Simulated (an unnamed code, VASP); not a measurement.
## AlH3 in two plane-wave programs

Aim: how closely do two programs agree when they are given the same cell, functional and k mesh? The cell is taken from a series of runs on this material, whose earlier steps may have relaxed, scaled, displaced or heated it; both programs get it as it stands.

Main program and level: unnamed code; plane waves, with VASP 6.6.1 beside it; PBE.

### 1. Starting point

The structure is trigonal, space group R-3c (No. 167). Conventional cell: a = 4.449 Å, b = 4.449 Å, c = 11.804 Å, α = 90.00°, β = 90.00°, γ = 120.00°. Nearest to Al lie 6 H at 1.72 Å. Nearest to H lie 2 Al at 1.72 Å. Farther neighbours are not listed.

### 2. The unnamed code: dielectric response, PBE

The unnamed code runs on its default PAW (the set named soft_2) files.

The response to a field tests empty states and converges slowly with the mesh.

input.yaml

```yaml
crystal:
  lattice:
    - [2.22465, 1.2844022764, 3.9345666667]
    - [-2.22465, 1.2844022764, 3.9345666667]
    - [0.0, -2.5688045527, 3.9345666667]
  atoms:
    - { symbol: Al, position: [0.0, 0.0, 0.0] }
    - { symbol: Al, position: [0.5, 0.5, 0.5] }
    - { symbol: H, position: [0.878, 0.622, 0.25] }
    - { symbol: H, position: [0.25, 0.878, 0.622] }
    - { symbol: H, position: [0.622, 0.25, 0.878] }
    - { symbol: H, position: [0.122, 0.378, 0.75] }
    - { symbol: H, position: [0.75, 0.122, 0.378] }
    - { symbol: H, position: [0.378, 0.75, 0.122] }
kpoints:
  mp_grid: { grid: [6, 6, 6] }
hamiltonian:
  xc: pbe
scf:
  occupations: { method: fixed }
dielectric: {}
```

Numbers of over 12 decimals in the logs are rounded to 6 here.

The program printed:

```text
GPUs: using 1 of 1 available (devices: 1).
Engine: dft, x86_64-unknown-linux-gnu
Pseudopotentials: kind: paw
Pseudopotential: Al, paw, valence charge 3, recommended cutoff 420 eV (normal), Al.paw
Pseudopotential: H, paw, valence charge 1, recommended cutoff 420 eV (normal), H.paw
Functional definition: PBE
  parameter kappa = 0.804
  parameter beta = 0.066725
  exchange = pbe_x(kappa = kappa, mu = beta*pi^2/3)
  correlation = pbe_c(beta = beta)
device memory: the entry about to start is reckoned to put 1.6 GiB on a device that reports 66.3 GiB free (of which the cap on the GPU budget leaves the run 24.0 GiB)
GPU FFT provider: cuFFT
GPU libraries: cuBLAS 13.8.1, cuFFT 12.4.0, cuSOLVER 12.3.2
Crystal: 8 atoms, lattice volume = 67.454 Å³
Basis set: ecut = 420 eV, 1309 PW (Γ), exchange–correlation on 64×64×64 points (8 copies of the dense FFT grid, shifted against one another)
Bands: 14, of which v1, the nominal top of the filled ones, is band 6 counted from 1 (5 counted from 0)
Symmetry: 12 space group operations
k-points: 68 of 216 (irreducible under 2 space group operations, time reversal used)
Non-local potential: Al, projectors of the file, l = 0: 2, l = 1: 2, l = 2: 1
Non-local potential: H, projectors of the file, l = 0: 2, l = 1: 1
PAW form: soft (Blöchl's): semilocal exchange-correlation on the pseudo side does not see the compensation charge
PAW one-centre angular grid: Al, 110 points (default); XC on 64 Gauss nodes
PAW one-centre angular grid: H, 110 points (default); XC on 64 Gauss nodes
Initial density: superposition of atomic densities (neutral atoms: chi_scale 0, normalization atom), corrected by the library's trained network
Initial wavefunctions: pseudopotential atomic-orbital guess
GPU buffer pool allocated for 32768 grid points (all kernels)
GPU transforms: local potential and band sums: pruned to the plane-wave sphere, on 32×32×32
Functional: x = pbe(κ = 0.804, μ = 0.219515), c = pbe(β = 0.066725)
SCF iter   1: F=—  HF=-1170.256150 eV  |F-HF|=—  |Δ(HF+E_count)|=         —  Δρ=6.59e-4  dr2=1.15e-4  ethr=1.77e-3  ⟨swp⟩=4.5  Hψ=4979  notcnv=0  defer=340
preconditioner: auto → none  [insulator: Δε(μ)=2.309 eV  Ē_g=11.347 eV  n_scr=14 (ndim 8)  ℏωp=15.7 eV  f_vac=0.000  ε∞_Penn≈2.9]
SCF iter   2: F=—  HF=-1170.256973 eV  |F-HF|=—  |Δ(HF+E_count)|=   8.23e-4  Δρ=3.43e-4  dr2=2.60e-5  ethr=9.62e-7  ⟨swp⟩=2.2  Hψ=2034  notcnv=0  defer=407
SCF iter   3: F=—  HF=-1170.257190 eV  |F-HF|=—  |Δ(HF+E_count)|=   2.17e-4  Δρ=4.47e-5  dr2=7.89e-7  ethr=2.17e-7  ⟨swp⟩=2.0  Hψ=1263  notcnv=0  defer=402
SCF iter   4: F=—  HF=-1170.257201 eV  |F-HF|=—  |Δ(HF+E_count)|=   1.08e-5  Δρ=1.37e-5  dr2=8.63e-8  ethr=6.57e-9  ⟨swp⟩=2.6  Hψ=1098  notcnv=0  defer=228
SCF iter   5: F=—  HF=-1170.257201 eV  |F-HF|=—  |Δ(HF+E_count)|=   6.29e-8  Δρ=1.52e-6  dr2=7.97e-10  ethr=7.19e-10  ⟨swp⟩=2.2  Hψ=1124  notcnv=0  defer=228
SCF iter   6: F=-1170.257201 eV  HF=-1170.257201 eV  |F-HF|=3.18e-12  |Δ(HF+E_count)|=   1.30e-9  Δρ=7.46e-8  dr2=1.90e-12  ethr=1.00e-12  ⟨swp⟩=7.6  Hψ=5266  notcnv=0
SCF 1 converged in 6 iterations: F = -1170.257201 eV  dr2 = 1.90e-12
  greatest PAW one-centre occupation: 0.386 electrons in one spin orbital (limit 2), on the Al atom at site 1 (counted from 0), in its partial waves of l = 0
the response reads at least the filled bands of the reference SCF and the lowest empty band at each k-point, and that SCF's band table does not vouch for those bands. The notice of the band table in this run's record says why
device memory: the entry about to start is reckoned to put 0.3 GiB on a device that reports 66.3 GiB free (of which the cap on the GPU budget leaves the run 24.0 GiB)
NSCF: frozen V_eff on 1 k-points
device memory: the entry about to start is reckoned to put 0.3 GiB on a device that reports 66.3 GiB free (of which the cap on the GPU budget leaves the run 24.0 GiB)
NSCF: frozen V_eff on 1 k-points
device memory: the entry about to start is reckoned to put 0.3 GiB on a device that reports 66.3 GiB free (of which the cap on the GPU budget leaves the run 24.0 GiB)
NSCF: frozen V_eff on 1 k-points
device memory: the entry about to start is reckoned to put 0.3 GiB on a device that reports 66.3 GiB free (of which the cap on the GPU budget leaves the run 24.0 GiB)
NSCF: frozen V_eff on 1 k-points
device memory: the entry about to start is reckoned to put 0.3 GiB on a device that reports 66.3 GiB free (of which the cap on the GPU budget leaves the run 24.0 GiB)
NSCF: frozen V_eff on 1 k-points
device memory: the entry about to start is reckoned to put 0.1 GiB on a device that reports 66.3 GiB free (of which the cap on the GPU budget leaves the run 24.0 GiB)
device memory: the entry about to start is reckoned to put 0.9 GiB on a device that reports 66.3 GiB free (of which the cap on the GPU budget leaves the run 24.0 GiB)
DFPT response loops at Γ: preconditioner auto → none (the input reference at scf.mixing.eps_inf says where Resta's filter doesn't serve); β = 0.50; Broyden in place of MSR1
── the response to a field inside a basis, on 6×6×6 k-points: an SCF that follows is theirs, and a resumed run solves both again ──
device memory: the entry about to start is reckoned to put 0.2 GiB on a device that reports 66.2 GiB free (of which the cap on the GPU budget leaves the run 24.0 GiB)
GPU FFT provider: cuFFT
GPU libraries: cuBLAS 13.8.1, cuFFT 12.4.0, cuSOLVER 12.3.2
Bands: 7, of which v1, the nominal top of the filled ones, is band 6 counted from 1 (5 counted from 0)
k-points: 28 of 216
Initial density: handed on by an earlier stage of this run
Initial wavefunctions: pseudopotential atomic-orbital guess (no wavefunctions were taken with the density)
GPU buffer pool allocated for 32768 grid points (all kernels)
GPU transforms: band sums: pruned to the plane-wave sphere, on 32×32×32
Eigensolver: Dense (28 Hₖ)
SCF iter   1: F=—  HF=-1170.257855 eV  |F-HF|=—  |Δ(HF+E_count)|=         —  Δρ=3.19e-4  dr2=1.30e-5  ethr=1.00e-1
preconditioner: auto → none  [insulator: Δε(μ)=2.571 eV  Ē_g=7.957 eV  n_scr=14 (ndim 8)  ℏωp=15.7 eV  f_vac=0.000  ε∞_Penn≈4.9]
SCF iter   2: F=—  HF=-1170.257870 eV  |F-HF|=—  |Δ(HF+E_count)|=   1.44e-5  Δρ=1.57e-4  dr2=2.95e-6  ethr=1.08e-7
SCF iter   3: F=-1170.257875 eV  HF=-1170.257875 eV  |F-HF|=2.86e-8  |Δ(HF+E_count)|=   5.80e-6  Δρ=9.36e-6  dr2=1.78e-8  ethr=2.46e-8
SCF 1 converged in 3 iterations: F = -1170.257875 eV  dr2 = 1.78e-8
device memory: the entry about to start is reckoned to put 0.1 GiB on a device that reports 66.1 GiB free (of which the cap on the GPU budget leaves the run 24.0 GiB)
device memory: the entry about to start is reckoned to put 1.3 GiB on a device that reports 66.1 GiB free (of which the cap on the GPU budget leaves the run 23.9 GiB)
DFPT response loops at Γ: mixed as the last ones told, above
SCF converged after 6 iterations
Free energy (F): -1170.257201 eV
Harris-Foulkes:  -1170.257201 eV  (|F-HF|=3.18e-12)
Internal energy: -1170.257201 eV  (E = F + TS)
E sigma→0 (E₀):  -1170.257201 eV
Fermi energy:    1.079597 eV
--- Per-component energies (eV) ---
  E_band       = -24.808372
  E_kinetic    = 133.343384
  E_local      = -94.378820  (includes V_loc(G=0)·N_el)
  E_nonlocal   = 28.374198
  E_hartree    = 24.364524
  E_xc         = -134.927568
  E_vxc        = -129.579410  (∫ρ·V_xc dr)
  E_paw        = -937.865401  (= ΣΔE_a)
  E_vpaw       = -11.289008  (= ΣTr[D̂ρ^β])
  E_aug_tail   = -0.007769  (compensation charges beyond the density's cutoff)
  E_ewald      = -189.159750
  E_smearing   = -0.000000  (= −TS)
  E_closure    = 0.000000  (closes the sum)
  Σ components = -1170.257201   (vs F -1170.257201, Δ=0.00e0)
--- Band table (eV; the first three rows and the last of 68) ---
  k-point 0: bands = [... 2 lower, -0.6712, -0.6712, 1.0112, 1.0112, 3.3854, 7.0943, 7.0976, 7.0976, ... 4 higher]
  k-point 1: bands = [... 2 lower, -1.1292, -0.7230, 0.6770, 0.8302, 4.0145, 6.6776, 6.9376, 7.4292, ... 4 higher]
  k-point 2: bands = [... 2 lower, -0.8996, -0.7399, 0.0430, 0.2971, 4.7118, 5.7827, 7.5775, 8.0662, ... 4 higher]
  k-point 67: bands = [... 2 lower, -0.1577, -0.1577, -0.1577, -0.1577, 6.0160, 6.0160, 9.5341, 9.5341, ... 4 higher]
--- Dielectric response (ions clamped): 3 representative field directions + reference, inside a basis on a mesh of 216 k-points (Σ response iterations 12) ---
  ε∞ (high-frequency dielectric tensor):
        4.407683     0.000000     0.000000
        0.000000     4.407683     0.000000
        0.000000     0.000000     4.602622
  Born effective charges Z* (e; rows j = field, columns β = displacement):
    site 0:
         2.63470    0.48771   -0.00000
        -0.48771    2.63470    0.00000
         0.00000    0.00000    2.82394
    site 1:
         2.63470   -0.48771    0.00000
         0.48771    2.63470    0.00000
        -0.00000    0.00000    2.82394
    site 2:
        -0.63638    0.00000    0.00000
        -0.00000   -1.12009   -0.40674
         0.00000   -0.40073   -0.94131
    site 3:
        -0.99916   -0.20946    0.35225
        -0.20946   -0.75731    0.20337
         0.34704    0.20036   -0.94131
    site 4:
        -0.99916    0.20946   -0.35225
         0.20946   -0.75731    0.20337
        -0.34704    0.20036   -0.94131
    site 5:
        -0.63638    0.00000    0.00000
         0.00000   -1.12009   -0.40674
         0.00000   -0.40073   -0.94131
    site 6:
        -0.99916   -0.20946    0.35225
        -0.20946   -0.75731    0.20337
         0.34704    0.20036   -0.94131
    site 7:
        -0.99916    0.20946   -0.35225
         0.20946   -0.75731    0.20337
        -0.34704    0.20036   -0.94131
  Z* charge neutrality: 1.889e-3 e pre-enforcement
  solved inside a basis spanned on kpoints, on 6×6×6 k-points, its susceptibility summed on 10×10×10: ε∞ is read to err by 1.2e-2, Z* by 1.2e-2 e (field_mesh: kpoints solves on kpoints); Z* is corrected for what the basis lacks
```

Run time: 5.9 s. Hardware: 1 × NVIDIA H100 80GB HBM3 (shared by up to 3 runs) with 3 threads of AMD EPYC 7R13 (Zen 3), shared host.

(Continued in part 2 of 2.)

[Lines on the potential files, build, host, timing and source positions are cut from VASP's logs without a mark.]

[Logs are printed without paths, hosts, clocks, repeated set-up lines and the standing remarks that a program may print on its own settings, such as how far it seeks lower states.]

[Hosts, paths, dates, database ids (printed as entryN), source tags and the programs' standing remarks are cut or masked in the printed files.]

[VASP runs that did not converge can be left out without a line of their own.]
